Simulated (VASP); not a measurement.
## Zn2Se: phonons from a supercell

How does the lattice of Zn2Se vibrate? The cell is invented: it takes the structure of a Materials Project entry for Cu2Se (space group 225 there), with some of its atoms replaced by other elements, volume scaled by an estimate. It may not be a known or stable phase.

Program: VASP 6.6.1. Level of theory: PBE; plane waves and PAW (Se, Zn); invented cell. Results are calculated unless marked as measured.

## 1. Set-up

It takes space group Fm-3m (No. 225, cubic). Conventional cell: a = 6.170 Å, b = 6.170 Å, c = 6.170 Å, α = 90.00°, β = 90.00°, γ = 90.00°. Nearest to Se lie 8 Zn at 2.67 Å. Nearest to Zn lie 4 Se at 2.67 Å. It derives from Cu2Se. it takes the structure of a Materials Project entry for Cu2Se (space group 225 there), with some of its atoms replaced by other elements, volume scaled by an estimate. Farther neighbours and most contacts between anions are not listed.

## 2. Relax the host

The later steps need the crystal at this functional's own lattice; a raised cutoff keeps the stress reliable while the cell changes.

Contents of INCAR:

```
SYSTEM = Zn2Se
PREC = Accurate
ENCUT = 360
EDIFF = 1E-06
NELM = 120
ISMEAR = 0
SIGMA = 0.05
LREAL = .FALSE.
ALGO = Normal
GGA = PE
NBANDS = 21
LORBIT = 11
LWAVE = .FALSE.
LCHARG = .FALSE.
KPAR = 4
IBRION = 2
NSW = 40
ISIF = 3
EDIFFG = -0.02
POTIM = 0.4
```

Contents of POSCAR:

```
Zn2Se
1.0
    0.0000000000      3.0850410000      3.0850410000
    3.0850410000      0.0000000000      3.0850410000
    3.0850410000      3.0850410000      0.0000000000
Se Zn
1 2
Direct
    0.0000000000      0.0000000000      0.0000000000
    0.7500000000      0.7500000000      0.7500000000
    0.2500000000      0.2500000000      0.2500000000
```

Contents of KPOINTS:

```
Automatic mesh
0
Gamma
5 5 5
0 0 0
```

Potentials, in the order of the species: Se and Zn (PBE family, release 64).

Started as:

```
> mpirun -np 4 vasp_std
```

The log of the run:

```text
[banner, memory and clock lines left out]
running    4 mpi-ranks, on    1 nodes
 distrk:  each k-point on    1 cores,    4 groups
 distr:  one band on    1 cores,    1 groups

 POSCAR found type information on POSCAR SeZn
 POSCAR found :  2 types and       3 ions
 LDA part: xc-table for (Slater+PW92), standard interpolation
 POSCAR, INCAR and KPOINTS ok, starting setup
 FFT: planning ... GRIDC
 FFT: planning ... GRID_SOFT
 FFT: planning ... GRID
 WAVECAR not read
 entering main loop
       N       E                     dE             d eps       ncg     rms          rms(c)
DAV:   1     0.138112534994E+03    0.13811E+03   -0.11662E+04   420   0.143E+03
DAV:   2     0.314871121377E+01   -0.13496E+03   -0.12954E+03   430   0.288E+02
DAV:   3    -0.540293960903E+01   -0.85517E+01   -0.84169E+01   495   0.757E+01
DAV:   4    -0.552588254307E+01   -0.12294E+00   -0.12289E+00   440   0.899E+00
DAV:   5    -0.552659908073E+01   -0.71654E-03   -0.71643E-03   510   0.621E-01    0.724E+00
DAV:   6    -0.532422889747E+01    0.20237E+00   -0.63920E-01   560   0.186E+01    0.475E+00
DAV:   7    -0.531799269663E+01    0.62362E-02   -0.14587E-01   480   0.349E+00    0.164E+00
DAV:   8    -0.531617245909E+01    0.18202E-02   -0.28397E-03   465   0.591E-01    0.396E-01
DAV:   9    -0.531597940999E+01    0.19305E-03   -0.90158E-04   470   0.193E-01    0.543E-02
DAV:  10    -0.531600442648E+01   -0.25016E-04   -0.73046E-05   470   0.641E-02    0.277E-02
DAV:  11    -0.531600597461E+01   -0.15481E-05   -0.21403E-06   400   0.269E-02    0.756E-03
DAV:  12    -0.531600581236E+01    0.16225E-06   -0.18131E-06   368   0.751E-03
   1 F= -.53160058E+01 E0= -.53132966E+01  d E =-.531601E+01
 curvature:   0.00 expect dE= 0.000E+00 dE for cont linesearch  0.000E+00
 trial: gam= 0.00000 g(F)=  0.220E-44 g(S)=  0.199E+00 ort = 0.000E+00 (trialstep = 0.100E+01)
 search vector abs. value=  0.199E+00
 bond charge predicted
       N       E                     dE             d eps       ncg     rms          rms(c)
DAV:   1    -0.794669869606E+01   -0.26307E+01   -0.35067E+01   475   0.108E+02    0.114E+01
DAV:   2    -0.577530216753E+01    0.21714E+01   -0.68094E+00   465   0.417E+01    0.419E+00
DAV:   3    -0.550295728423E+01    0.27234E+00   -0.26306E-01   529   0.589E+00    0.210E+00
DAV:   4    -0.543640957414E+01    0.66548E-01   -0.41504E-02   463   0.162E+00    0.589E-01
DAV:   5    -0.542966297328E+01    0.67466E-02   -0.45933E-03   622   0.114E+00    0.739E-02
DAV:   6    -0.542987762586E+01   -0.21465E-03   -0.27557E-03   448   0.698E-01    0.515E-02
DAV:   7    -0.542987768810E+01   -0.62235E-07   -0.16153E-04   489   0.181E-01    0.152E-02
DAV:   8    -0.542989269605E+01   -0.15008E-04   -0.31534E-05   455   0.537E-02    0.389E-03
DAV:   9    -0.542989379586E+01   -0.10998E-05   -0.28618E-06   429   0.115E-02    0.232E-03
DAV:  10    -0.542989367688E+01    0.11897E-06   -0.65040E-07   284   0.848E-03
   2 F= -.54298937E+01 E0= -.54271123E+01  d E =-.113888E+00
[...]
3 F= -.54352457E+01 E0= -.54323540E+01  d E =-.119240E+00
 curvature:  -0.52 expect dE=-0.263E-03 dE for cont linesearch -0.263E-03
 ZBRENT: interpolating
 opt :   1.2872  next Energy=    -5.435608 (dE=-0.120E+00)
 bond charge predicted
       N       E                     dE             d eps       ncg     rms          rms(c)
DAV:   1    -0.544889857618E+01   -0.13653E-01   -0.17154E-01   480   0.664E+00    0.836E-01
DAV:   2    -0.543708811386E+01    0.11810E-01   -0.48867E-02   465   0.441E+00    0.276E-01
DAV:   3    -0.543586273175E+01    0.12254E-02   -0.11125E-03   450   0.328E-01    0.141E-01
DAV:   4    -0.543552185951E+01    0.34087E-03   -0.25557E-04   497   0.150E-01    0.399E-02
DAV:   5    -0.543548713345E+01    0.34726E-04   -0.46407E-05   538   0.752E-02    0.711E-03
DAV:   6    -0.543548757137E+01   -0.43792E-06   -0.17398E-05   430   0.379E-02    0.375E-03
DAV:   7    -0.543548710983E+01    0.46154E-06   -0.14356E-06   228   0.204E-02
   4 F= -.54354871E+01 E0= -.54326230E+01  d E =-.119481E+00
 curvature:  -0.71 expect dE=-0.723E-04 dE for cont linesearch -0.723E-04
 trial: gam=-0.02208 g(F)=  0.321E-44 g(S)=  0.102E-03 ort = 0.450E-02 (trialstep = 0.106E+01)
 search vector abs. value=  0.520E-07
 reached required accuracy - stopping structural energy minimisation
```

Wall time 7.4 s (4 MPI ranks of AMD EPYC 9R14 (Zen 4), shared host); peak memory 0.52 GiB; 27 s of CPU time.

The logs omit lines about the potential files and the build; timing stands in the text.

Parts of OUTCAR (step 2):

```text
ion  position               nearest neighbor table
   1  0.000  0.000  0.000-   2 2.67   2 2.67   2 2.67   3 2.67   3 2.67   3 2.67   3 2.67   2 2.67

  LATTYP: Found a face centered cubic cell.
 ALAT       =     6.1700820000

 Subroutine GETGRP returns: Found 48 space group operations
 (whereof 48 operations were pure point group operations)

The static configuration has the point symmetry O_h .

 Found     10 irreducible k-points:

   k-points           NKPTS =     10   k-points in BZ     NKDIM =     10   number of bands    NBANDS=     21

   dimension x,y,z NGX =    28 NGY =   28 NGZ =   28
   dimension x,y,z NGXF=    56 NGYF=   56 NGZF=   56

   ENCUT  =  360.0 eV  26.46 Ry    5.14 a.u.   6.75  6.75  6.75*2*pi/ulx,y,z

   NELECT =      30.0000    total number of electrons

 k-points in reciprocal lattice and weights: Automatic mesh
   0.00000000  0.00000000  0.00000000       0.008
   0.20000000  0.00000000  0.00000000       0.064
   0.40000000  0.00000000  0.00000000       0.064
   0.20000000  0.20000000  0.00000000       0.048
   0.40000000  0.20000000  0.00000000       0.192
  -0.40000000  0.20000000  0.00000000       0.192
  -0.20000000  0.20000000  0.00000000       0.096
   0.40000000  0.40000000  0.00000000       0.048
  -0.40000000  0.40000000  0.00000000       0.096
  -0.40000000  0.40000000  0.20000000       0.192

 average (electrostatic) potential at core
       1 -56.7913       2 -37.0253       3 -37.0253

 E-fermi :   3.1004

 k-point     1 :       0.0000    0.0000    0.0000
  band No.  band energies     occupation
    ...
     11      -4.2318      2.00000
     12      -0.7718      2.00000
     13       0.1917      2.00000
     14       0.1917      2.00000
     15       0.1917      2.00000
     16       4.3635      0.00000
     17       4.3635      0.00000
     18       4.3636      0.00000
     19       4.5464      0.00000
     20       9.6687      0.00000
    ...

 k-point     2 :       0.2000    0.0000    0.0000
  band No.  band energies     occupation
    ...
     11      -4.2863      2.00000
     12      -2.1713      2.00000
     13      -0.0691      2.00000
     14      -0.0691      2.00000
     15       0.8120      2.00000
     16       3.4016      0.00000
     17       4.8748      0.00000
     18       4.8748      0.00000
     19       7.0295      0.00000
     20       8.3151      0.00000
    ...

 k-point     3 :       0.4000    0.0000    0.0000
  band No.  band energies     occupation
    ...
     11      -4.4177      2.00000
     12      -3.6932      2.00000
     13      -0.3949      2.00000
     14      -0.3949      2.00000
     15       0.3274      2.00000
     16       5.1505      0.00000
     17       5.1506      0.00000
     18       5.3214      0.00000
     19       7.0748      0.00000
     20       9.1146      0.00000
    ...

  Total        0.0513144      0.0513144      0.0513144      0.0000000     -0.0000000      0.0000000
  in kB        1.2532299      1.2532299      1.2532299      0.0000000     -0.0000000      0.0000000
  external PRESSURE =       1.2532299 kB  Pullay stress =       0.0000000 kB

  energy-cutoff  :      360.00
  volume of cell :       65.60
      direct lattice vectors                 reciprocal lattice vectors
    -0.000000000  3.201078090  3.201078090    -0.156197377  0.156197377  0.156197377
     3.201078090 -0.000000000  3.201078090     0.156197377 -0.156197377  0.156197377
     3.201078090  3.201078090 -0.000000000     0.156197377  0.156197377 -0.156197377

 POSITION                                       TOTAL-FORCE (eV/Angst)
 -----------------------------------------------------------------------------------
      0.00000      0.00000      0.00000         0.000000      0.000000      0.000000
      4.80162      4.80162      4.80162        -0.000000     -0.000000     -0.000000
      1.60054      1.60054      1.60054         0.000000      0.000000      0.000000
 -----------------------------------------------------------------------------------
    total drift:                                0.000000      0.000000      0.000000

  FREE ENERGIE OF THE ION-ELECTRON SYSTEM (eV)
  ---------------------------------------------------
  free  energy   TOTEN  =        -5.4354871098 eV

  energy  without entropy=       -5.4297588862  energy(sigma->0) =       -5.43262300

 reached required accuracy - stopping structural energy minimisation

 total charge
# of ion       s       p       d       tot
------------------------------------------
    1        1.520   2.180   0.050   3.751
    2        0.646   0.241   9.743  10.630
    3        0.646   0.241   9.743  10.630
--------------------------------------------------
tot          2.813   2.662  19.536  25.011

[... 3 further parts left out ...]
```

CONTCAR:

```
Zn2Se
   1.00000000000000
    -0.0000000000000000    3.2010780896361322    3.2010780896361322
     3.2010780896361322   -0.0000000000000000    3.2010780896361322
     3.2010780896361322    3.2010780896361322   -0.0000000000000000
  Se              Zn
     1     2
Direct
     0.0000000000000000    0.0000000000000000    0.0000000000000000
     0.7500000000000000    0.7500000000000000    0.7500000000000000
     0.2500000000000000    0.2500000000000000    0.2500000000000000
```

The k-mesh is coarse for a metal. After so large a change of volume the plane waves of the start cell no longer fit, so the final stress carries a basis-set error. The run keeps the 48 symmetry operations of its start, so it cannot find a distortion of lower symmetry.

Step by step:

| step | energy less that of the first step (eV) | largest force (eV/Å) | pressure (GPa) | volume (Å³) |
| --- | --- | --- | --- | --- |
| 1 | 0.0000 | 0.0000 | 6.20 | 58.72 |
| 2 | -0.1139 | 0.0000 | 1.15 | 64.02 |
| 3 | -0.1192 | 0.0000 | -0.28 | 66.00 |
| 4 | -0.1195 | 0.0000 | 0.13 | 65.60 |

| conventional cell, symmetrised | before | after | change |
| --- | --- | --- | --- |
| a (Å) | 6.170 | 6.402 | +3.8 % |
| b (Å) | 6.170 | 6.402 | +3.8 % |
| c (Å) | 6.170 | 6.402 | +3.8 % |
| volume (Å³/atom) | 19.57 | 21.87 | +11.7 % |

Final coordinates:

```cif
data_structure
_symmetry_space_group_name_H-M 'P 1'
_symmetry_Int_Tables_number 1
_cell_length_a 4.5270
_cell_length_b 4.5270
_cell_length_c 4.5270
_cell_angle_alpha 60.000
_cell_angle_beta 60.000
_cell_angle_gamma 60.000
_cell_volume 65.60
loop_
_atom_site_label
_atom_site_type_symbol
_atom_site_fract_x
_atom_site_fract_y
_atom_site_fract_z
_atom_site_occupancy
Se1 Se 0.00000 0.00000 0.00000 1
Zn2 Zn 0.75000 0.75000 0.75000 1
Zn3 Zn 0.25000 0.25000 0.25000 1
```

This step gave:

```
electronic steps        : 38
electrons               : 30
free energy (TOTEN)     : -5.435 eV
energy at zero smearing : -5.433 eV
Fermi energy            : 3.100 eV
pressure                : 0.1253 GPa
metallic                : yes
```

The run ended after 4 ionic steps, 0.119 eV below its first step, once forces and stress met EDIFFG = -0.02.

[end of part 1 of 3]

[Lines on the potential files, build, host, timing and source positions are cut from VASP's logs without a mark.]

[Logs are printed without paths, hosts, clocks, repeated set-up lines and the standing remarks that a program may print on its own settings, such as how far it seeks lower states.]

[Hosts, paths, dates, database ids (printed as entryN), source tags and the programs' standing remarks are cut or masked in the printed files.]

[Runs that stopped without an error message from VASP are left out.]
